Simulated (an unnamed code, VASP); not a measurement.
# HfS2 in two plane-wave programs

Aim: how closely do two programs agree when they are given the same cell, functional and k mesh? The cell is taken from a series of runs on this material, whose earlier steps may have relaxed, scaled, displaced or heated it; both programs get it as it stands.

Program: the unnamed code. Level of theory: plane waves, with VASP 6.6.1 beside it; PBE with D3(BJ). Results are calculated unless marked as measured.

### Step 1. Starting point

It takes space group P-3m1 (No. 164, trigonal). The conventional cell has a = 3.606 Å, b = 3.606 Å, c = 5.768 Å, α = 90.00°, β = 90.00°, γ = 120.00°. Nearest to S lie 3 Hf at 2.54 Å. Nearest to Hf lie 6 S at 2.54 Å. Farther neighbours and most contacts between anions are not listed.

### Step 2. The unnamed code: zone-centre phonons, PBE with D3(BJ)

The unnamed code runs on its PAW soft_1 files.

Second derivatives magnify differences that forces hide, and they need a tight electronic threshold.

input.yaml

```yaml
crystal:
  lattice:
    - [3.6056768434, 0.0, 0.0]
    - [-1.8028384217, 3.1226077443, 0.0]
    - [0.0, 0.0, 5.7681146342]
  atoms:
    - { symbol: S, position: [0.6666666667, 0.3333333333, 0.747481066] }
    - { symbol: S, position: [0.3333333333, 0.6666666667, 0.252518934] }
    - { symbol: Hf, position: [0.0, 0.0, 0.0] }
kpoints:
  mp_grid: { grid: [12, 12, 8] }
hamiltonian:
  xc: pbe
  dispersion: d3bj
  pseudopotentials: { kind: paw, paw: { folder: soft_1 } }
scf:
  occupations: { method: fixed }
output:
  eigenvalues: true
phonons:
  method: dfpt
  dielectric: true
  rigid_motions: translations
```

Launch:

```
dft run input.yaml --threads 4 --pin off --max-ram 10240MiB --backend cpu --events-out ev --progress --plain --runs-dir out
```

Numbers of over 12 decimals in the logs are rounded to 6 here.

Output:

```text
Engine: dft, aarch64-unknown-linux-gnu
Pseudopotentials: kind: paw
Pseudopotential: S, paw, valence charge 6, recommended cutoff 420 eV (normal), soft_1/S.paw
Pseudopotential: Hf, paw, valence charge 26, recommended cutoff 420 eV (normal), soft_1/Hf.paw
Functional definition: PBE
  parameter kappa = 0.804
  parameter beta = 0.066725
  exchange = pbe_x(kappa = kappa, mu = beta*pi^2/3)
  correlation = pbe_c(beta = beta)
Crystal: 3 atoms, lattice volume = 64.944 Å³
Basis set: ecut = 420 eV, 1243 PW (Γ), exchange–correlation on 50×50×80 points (8 copies of the dense FFT grid, shifted against one another)
Bands: 23, of which v1, the nominal top of the filled ones, is band 19 counted from 1 (18 counted from 0)
Symmetry: 12 space group operations
k-points: 320 of 1152 (irreducible under 2 space group operations, time reversal used)
Non-local potential: S, projectors of the file, l = 0: 2, l = 1: 2, l = 2: 1
Non-local potential: Hf, projectors of the file, l = 0: 3, l = 1: 2, l = 2: 2, l = 3: 3
PAW form: soft (Blöchl's): semilocal exchange-correlation on the pseudo side does not see the compensation charge
PAW one-centre angular grid: S, 110 points (default); XC on 64 Gauss nodes
PAW one-centre angular grid: Hf, 590 points (default); XC on 64 Gauss nodes
Initial density: superposition of atomic densities (chi_scale 0.1, normalization cell, long waves kept (reshape's long-wave potential 0.06 eV rms))
Initial wavefunctions: pseudopotential atomic-orbital guess
Functional: x = pbe(κ = 0.804, μ = 0.219515), c = pbe(β = 0.066725)
SCF iter   1: F=—  HF=-17533.583567 eV  |F-HF|=—  |Δ(HF+E_count)|=         —  Δρ=6.16e-2  dr2=7.32e0  ethr=3.10e-3  ⟨swp⟩=4.7  Hψ=28997  notcnv=0  defer=593
preconditioner: auto → Resta (q_TF=auto, 2.495 Å⁻¹)  ε∞=5.1  [insulator: Δε(μ)=0.277 eV  Ē_g=12.391 eV  n_scr=22 (ndim 8)  ℏωp=25.2 eV  f_vac=0.015  ε∞_Penn≈5.1]
SCF iter   2: F=—  HF=-17532.201788 eV  |F-HF|=—  |Δ(HF+E_count)|=    1.38e0  Δρ=2.45e-2  dr2=6.41e-1  ethr=3.10e-3  ⟨swp⟩=3.1  Hψ=16372  notcnv=0  defer=558
SCF iter   3: F=—  HF=-17532.030461 eV  |F-HF|=—  |Δ(HF+E_count)|=   1.71e-1  Δρ=1.22e-2  dr2=1.36e-1  ethr=1.69e-3  ⟨swp⟩=2.0  Hψ=12803  notcnv=0  defer=616
SCF iter   4: F=—  HF=-17532.004154 eV  |F-HF|=—  |Δ(HF+E_count)|=   2.63e-2  Δρ=5.79e-3  dr2=2.19e-2  ethr=3.59e-4  ⟨swp⟩=2.1  Hψ=14121  notcnv=0  defer=618
SCF iter   5: F=—  HF=-17532.005540 eV  |F-HF|=—  |Δ(HF+E_count)|=   1.39e-3  Δρ=1.95e-3  dr2=2.55e-3  ethr=5.77e-5  ⟨swp⟩=2.0  Hψ=12691  notcnv=0  defer=635
SCF iter   6: F=—  HF=-17532.006981 eV  |F-HF|=—  |Δ(HF+E_count)|=   1.44e-3  Δρ=4.44e-4  dr2=1.57e-4  ethr=6.70e-6  ⟨swp⟩=2.0  Hψ=12805  notcnv=0  defer=635
SCF iter   7: F=—  HF=-17532.007255 eV  |F-HF|=—  |Δ(HF+E_count)|=   2.74e-4  Δρ=1.19e-4  dr2=1.72e-5  ethr=4.13e-7  ⟨swp⟩=2.0  Hψ=13636  notcnv=0  defer=500
SCF iter   8: F=—  HF=-17532.007284 eV  |F-HF|=—  |Δ(HF+E_count)|=   2.95e-5  Δρ=3.03e-5  dr2=6.44e-7  ethr=4.53e-8  ⟨swp⟩=2.0  Hψ=12162  notcnv=0  defer=307
SCF iter   9: F=—  HF=-17532.007286 eV  |F-HF|=—  |Δ(HF+E_count)|=   1.28e-6  Δρ=8.96e-6  dr2=7.16e-8  ethr=1.69e-9  ⟨swp⟩=2.1  Hψ=13459  notcnv=0  defer=109
SCF iter  10: F=—  HF=-17532.007286 eV  |F-HF|=—  |Δ(HF+E_count)|=   1.63e-7  Δρ=2.55e-6  dr2=7.08e-9  ethr=1.88e-10  ⟨swp⟩=2.0  Hψ=12171  notcnv=0  defer=110
SCF iter  11: F=—  HF=-17532.007286 eV  |F-HF|=—  |Δ(HF+E_count)|=   6.67e-9  Δρ=1.13e-6  dr2=1.74e-9  ethr=1.86e-11  ⟨swp⟩=2.0  Hψ=12168  notcnv=0  defer=112
SCF iter  12: F=-17532.007286 eV  HF=-17532.007286 eV  |F-HF|=3.64e-12  |Δ(HF+E_count)|=  2.69e-10  Δρ=2.73e-7  dr2=6.43e-11  ethr=1.00e-12  ⟨swp⟩=10.4  Hψ=55363  notcnv=0
SCF 1 converged in 12 iterations: F = -17532.007286 eV  dr2 = 6.43e-11
  greatest PAW one-centre occupation: 0.999 electrons in one spin orbital (limit 2), on the Hf atom at site 2 (counted from 0), in its partial waves of l = 0
DFPT response loops at Γ: preconditioner auto → Resta (q_TF=auto, 2.495 Å⁻¹)  ε∞=8.4 (no band partly filled); β = 1.00, the filter's whole step (`scf.mixing.beta` (0.50) is not read by the response loops at its default; to damp them type it under 1.00, their step now; it binds the ground state too); Broyden in place of MSR1
── the response to a field inside a basis, on 12×12×8 k-points: an SCF that follows is theirs, and a resumed run solves both again ──
Bands: 20, of which v1, the nominal top of the filled ones, is band 19 counted from 1 (18 counted from 0)
k-points: 312 of 1152 (irreducible under 4 space group operations)
Initial density: handed on by an earlier stage of this run
Initial wavefunctions: pseudopotential atomic-orbital guess (no wavefunctions were taken with the density)
Eigensolver: Dense (312 Hₖ)
SCF iter   1: F=—  HF=-17532.002802 eV  |F-HF|=—  |Δ(HF+E_count)|=         —  Δρ=1.03e-4  dr2=1.17e-6  ethr=1.00e-1
preconditioner: auto → Resta (q_TF=auto, 2.495 Å⁻¹)  ε∞=7.3  [insulator: Δε(μ)=0.936 eV  Ē_g=10.025 eV  n_scr=22 (ndim 8)  ℏωp=25.2 eV  f_vac=0.046  ε∞_Penn≈7.3]
SCF iter   2: F=—  HF=-17532.002801 eV  |F-HF|=—  |Δ(HF+E_count)|=   7.79e-7  Δρ=7.11e-5  dr2=1.62e-6  ethr=3.09e-9
SCF iter   3: F=—  HF=-17532.002802 eV  |F-HF|=—  |Δ(HF+E_count)|=   2.05e-7  Δρ=3.59e-5  dr2=2.27e-7  ethr=3.09e-9
SCF iter   4: F=-17532.002802 eV  HF=-17532.002802 eV  |F-HF|=3.31e-8  |Δ(HF+E_count)|=   2.04e-7  Δρ=1.51e-5  dr2=5.09e-8  ethr=5.97e-10
SCF 1 converged in 4 iterations: F = -17532.002802 eV  dr2 = 5.09e-8
DFPT response loops at Γ: preconditioner auto → Resta (q_TF=auto, 2.495 Å⁻¹)  ε∞=8.0 (no band partly filled); β = 1.00, the filter's whole step (`scf.mixing.beta` (0.50) is not read by the response loops at its default; to damp them type it under 1.00, their step now; it binds the ground state too); Broyden in place of MSR1
SCF converged after 12 iterations
Free energy (F): -17532.007286 eV
Harris-Foulkes:  -17532.007286 eV  (|F-HF|=3.64e-12)
Internal energy: -17532.007286 eV  (E = F + TS)
E sigma→0 (E₀):  -17532.007286 eV
Fermi energy:    9.065481 eV
--- Per-component energies (eV) ---
  E_band       = -213.439404
  E_kinetic    = 617.068429
  E_local      = -9288.356803  (includes V_loc(G=0)·N_el)
  E_nonlocal   = 130.109769
  E_hartree    = 4413.427994
  E_xc         = -444.276565
  E_vxc        = -420.088240  (∫ρ·V_xc dr)
  E_paw        = -8914.903134  (= ΣΔE_a)
  E_vpaw       = -79.029279  (= ΣTr[D̂ρ^β])
  E_aug_tail   = 0.000081  (compensation charges beyond the density's cutoff)
  E_ewald      = -4044.054334
  E_disp       = -1.022723  (pairwise vdW)
  E_smearing   = -0.000000  (= −TS)
  E_closure    = -0.000000  (closes the sum)
  Σ components = -17532.007286   (vs F -17532.007286, Δ=0.00e0)
--- Band table (eV; the first three rows and the last of 320) ---
  k-point 0: bands = [... 15 lower, 6.1583, 8.8887, 8.8887, 9.0655, 10.9168, 10.9168, 11.4680, 14.2227]
  k-point 1: bands = [... 15 lower, 6.1661, 8.7636, 8.8616, 8.8616, 10.9087, 10.9087, 11.5583, 14.2954]
  k-point 2: bands = [... 15 lower, 6.1854, 8.0829, 8.7975, 8.7975, 10.8887, 10.8887, 11.6883, 14.4801]
  k-point 319: bands = [... 15 lower, 6.2033, 6.5271, 7.0510, 7.5497, 11.4601, 11.6504, 13.0802, 14.3591]
--- Phonons (Γ-DFPT): 4 representative perturbations + reference, on 320 of 1152 k-points (Σ response iterations 15) ---
  k mesh reduced under 2 symmetry operations, with k and −k counted as one. Each operation leaves every solved perturbation unchanged. A smaller set is not considered because the run solves the response to a homogeneous field
  ASR residual: 1.052e-4 → 0.000e0 eV/Å²; symmetrization residual: 5.591e-5 eV/Å²
  pairwise dispersion correction: d3bj (s6 = 1.0, s8 = 0.7875, a1 = 0.4289, a2_bohr = 4.4407), with the weights of each atom's references fixed at the reference crystal's, and the forces and stress that the weights' published response gives there kept as a pressure on the atom's counted neighbours (hamiltonian.dispersion)
  ASR residual per site (eV/Å²): 5.17e-5 5.17e-5 1.05e-4
  Γ frequencies (cm⁻¹): 0.00 0.00 0.00 151.20 151.20 257.18 257.18 304.47 331.02
  ε∞ (high-frequency dielectric tensor):
       10.666651     0.000000     0.000000
        0.000000    10.666651     0.000000
        0.000000     0.000000     5.798400
  ε⁰ (static dielectric tensor: ions relaxed, cell fixed):
       42.174069     0.000000     0.000000
        0.000000    42.174069     0.000000
        0.000000     0.000000     6.487408
  ε⁰ − ε∞ (ionic part):
       31.507418     0.000000     0.000000
        0.000000    31.507418     0.000000
        0.000000     0.000000     0.689008
  softest optical mode at Γ: 151.20 cm⁻¹; the repairs (sum rule, projections) moved no ω² at Γ by more than (2.17 cm⁻¹)²
  Born effective charges Z* (e; rows j = field, columns β = displacement):
    site 0:
        -3.34829    0.00000   -0.00000
         0.00000   -3.34829   -0.00000
        -0.00000   -0.00000   -0.99710
    site 1:
        -3.34829    0.00000   -0.00000
         0.00000   -3.34829   -0.00000
        -0.00000   -0.00000   -0.99710
    site 2:
         6.69657    0.00000    0.00000
        -0.00000    6.69657    0.00000
         0.00000    0.00000    1.99420
  Z* charge neutrality: 3.234e-3 e pre-enforcement
  solved inside a basis spanned on kpoints, on 12×12×8 k-points, its susceptibility summed on 16×16×8: ε∞ is read to err by 4.1e-2, Z* by 4.8e-2 e (field_mesh: kpoints solves on kpoints); Z* is corrected for what the basis lacks
  optical modes at Γ without the LO–TO term, one row a degenerate level:
      ω (cm⁻¹)  modes    IR ((D/Å)²/amu)
        151.20      2            43.8633
        257.18      2             0.0000
        304.47      1             1.9449
        331.02      1             0.0000
  optical modes at Γ + LO–TO along q̂ = [1.0000, 0.0000, 0.0000]:
      ω (cm⁻¹)  modes    IR ((D/Å)²/amu)
        151.20      1            21.9316
        257.18      2             0.0000
[...]
optical modes at Γ + LO–TO along q̂ = [0.0000, 1.0000, 0.0000]:
      ω (cm⁻¹)  modes    IR ((D/Å)²/amu)
[...]
257.18      2             0.0000
        300.64      1            21.9316
        304.47      1             1.9449
        331.02      1             0.0000
  optical modes at Γ + LO–TO along q̂ = [0.0000, 0.0000, 1.0000]:
      ω (cm⁻¹)  modes    IR ((D/Å)²/amu)
        151.20      2            43.8633
        257.18      2             0.0000
        322.06      1             1.9449
        331.02      1             0.0000
```

Run time: 2.1 min. Hardware: 4 threads of Arm Neoverse V2, shared host; peak memory 2 GiB.

Reading the cycles: dr2 is the Hartree energy of the density residual (eV), the measure of convergence; HF is the Harris–Foulkes estimate of the energy, which meets the free energy F at convergence.

[end of part 1 of 2]

[Lines on the potential files, build, host, timing and source positions are cut from VASP's logs without a mark.]

[Logs are printed without paths, hosts, clocks, repeated set-up lines and the standing remarks that a program may print on its own settings, such as how far it seeks lower states.]

[Hosts, paths, dates, database ids (printed as entryN), source tags and the programs' standing remarks are cut or masked in the printed files.]

[VASP runs that did not converge can be left out without a line of their own.]
